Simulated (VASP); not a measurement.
Crystal: MoRh.

```
Rh Mo
1.0
     2.79543    0.00000    0.00000
    -1.39772    2.42092    0.00000
     0.00000    0.00000    4.43737
Rh Mo
1 1
Cartesian
  0.0000 1.6139 0.0000
  0.0000 0.0000 2.2187
```

The cell comes from a database or a generator and needn't be the stable form of this composition.

| Property | Result |
| --- | --- |
| Program | VASP 6.6.1 |
| Task | relaxation of cell and atoms |
| Functional | PBEsol |
| Potentials or basis | VASP PAW PBE potentials, release 64 (Rh_pv, Mo_sv) |
| Cutoff | 600 eV |
| k mesh | 10 × 10 × 6 |
| Occupations | fermi-dirac, width 0.05 eV |
| Spin | no spin polarisation |

At the start: pressure -11.9 GPa; volume 15.01 Å³/atom.

Problem. Where does the relaxation end?

Solution. Over 9 steps the energy falls by 26.6 meV/atom and the volume is 14.34 Å³/atom (-4.5 %); space group P-6m2 (No. 187, to 0.05 Å).

The path:
| step | energy change (eV) | largest force (eV/Å) | pressure (GPa) | volume (Å³) |
| --- | --- | --- | --- | --- |
| 1 | 0.0000 | 0.0000 | -11.93 | 30.03 |
| 2 | 0.3603 | 0.0000 | 45.53 | 25.43 |
| 3 | -0.0525 | 0.0000 | -0.58 | 28.74 |
| 4 | -0.0526 | 0.0000 | -0.07 | 28.69 |
| 5 | -0.0526 | 0.0000 | 0.19 | 28.66 |
| 6 | -0.0533 | 0.0000 | 0.18 | 28.65 |
| 7 | -0.0533 | 0.0000 | 0.18 | 28.65 |
| 8 | -0.0532 | 0.0000 | -0.38 | 28.71 |
| 9 | -0.0533 | 0.0000 | 0.00 | 28.67 |

Final structure:
```xyz
2
Lattice="2.7456 0.0000 0.0000 -1.3728 2.3777 0.0000 0.0000 0.0000 4.3918" Properties=species:S:1:pos:R:3 pbc="T T T"
Rh    0.0000    1.5852    0.0000
Mo    0.0000    0.0000    2.1959
```

Caveat: the PAW data sets were made with another functional, which shifts forces and pressure a little.

Time and hardware: the PBEsol cell relaxation behind this (2 atoms in its input) needed 2.3 min (wall time) on one MPI rank of Intel Xeon Platinum 8488C (Sapphire Rapids). The command was `mpirun -np 1 vasp_std > vasp.out`. The host was shared with other jobs, which can slow a run.
